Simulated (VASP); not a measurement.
Crystal: InRh.

```
CELL_PARAMETERS angstrom
3.20967 0.00000 0.00000
0.00000 3.20967 0.00000
0.00000 0.00000 3.20967
ATOMIC_POSITIONS crystal
In 0.00000 0.00000 0.00000
Rh 0.50000 0.50000 0.50000
```

The cell comes from a database or a generator and needn't be the stable form of this composition.

```yaml
Program: VASP 6.6.1
Task: relaxation of cell and atoms
Functional: PBE
Potentials_or_basis: VASP PAW PBE potentials, release 64 (In_d, Rh_pv)
Cutoff: 600 eV
k_mesh: 6 × 6 × 6
Occupations: gaussian, width 0.1 eV
Spin: no spin polarisation
```

At the start: pressure 4.2 GPa; volume 16.53 Å³/atom.

**Question.** How do energy, volume and symmetry change on relaxing?

**Answer.** Over 3 steps the energy falls by 5.4 meV/atom and the volume is 16.97 Å³/atom (+2.6 %); space group Pm-3m (No. 221, to 0.05 Å).

The path:
```csv
step,energy change (eV),largest force (eV/Å),pressure (GPa),volume (Å³)
1,0.0000,0.0000,4.17,33.07
2,0.0090,0.0000,-4.90,35.17
3,-0.0109,0.0000,-0.04,33.93
```

Final structure:
```yaml
crystal:
  lattice:
    - [3.23749, 0.00000, 0.00000]
    - [0.00000, 3.23749, 0.00000]
    - [0.00000, 0.00000, 3.23749]
  atoms:
    - { symbol: In, position: [0.00000, 0.00000, 0.00000] }
    - { symbol: Rh, position: [0.50000, 0.50000, 0.50000] }
```

Cost: the PBE cell relaxation behind this (2 atoms in its input) took 33 s on one MPI rank of Intel Xeon 6975P-C (Granite Rapids). The command was `mpirun -np 1 vasp_std > vasp.out`. The host was shared with other jobs, which can slow a run.
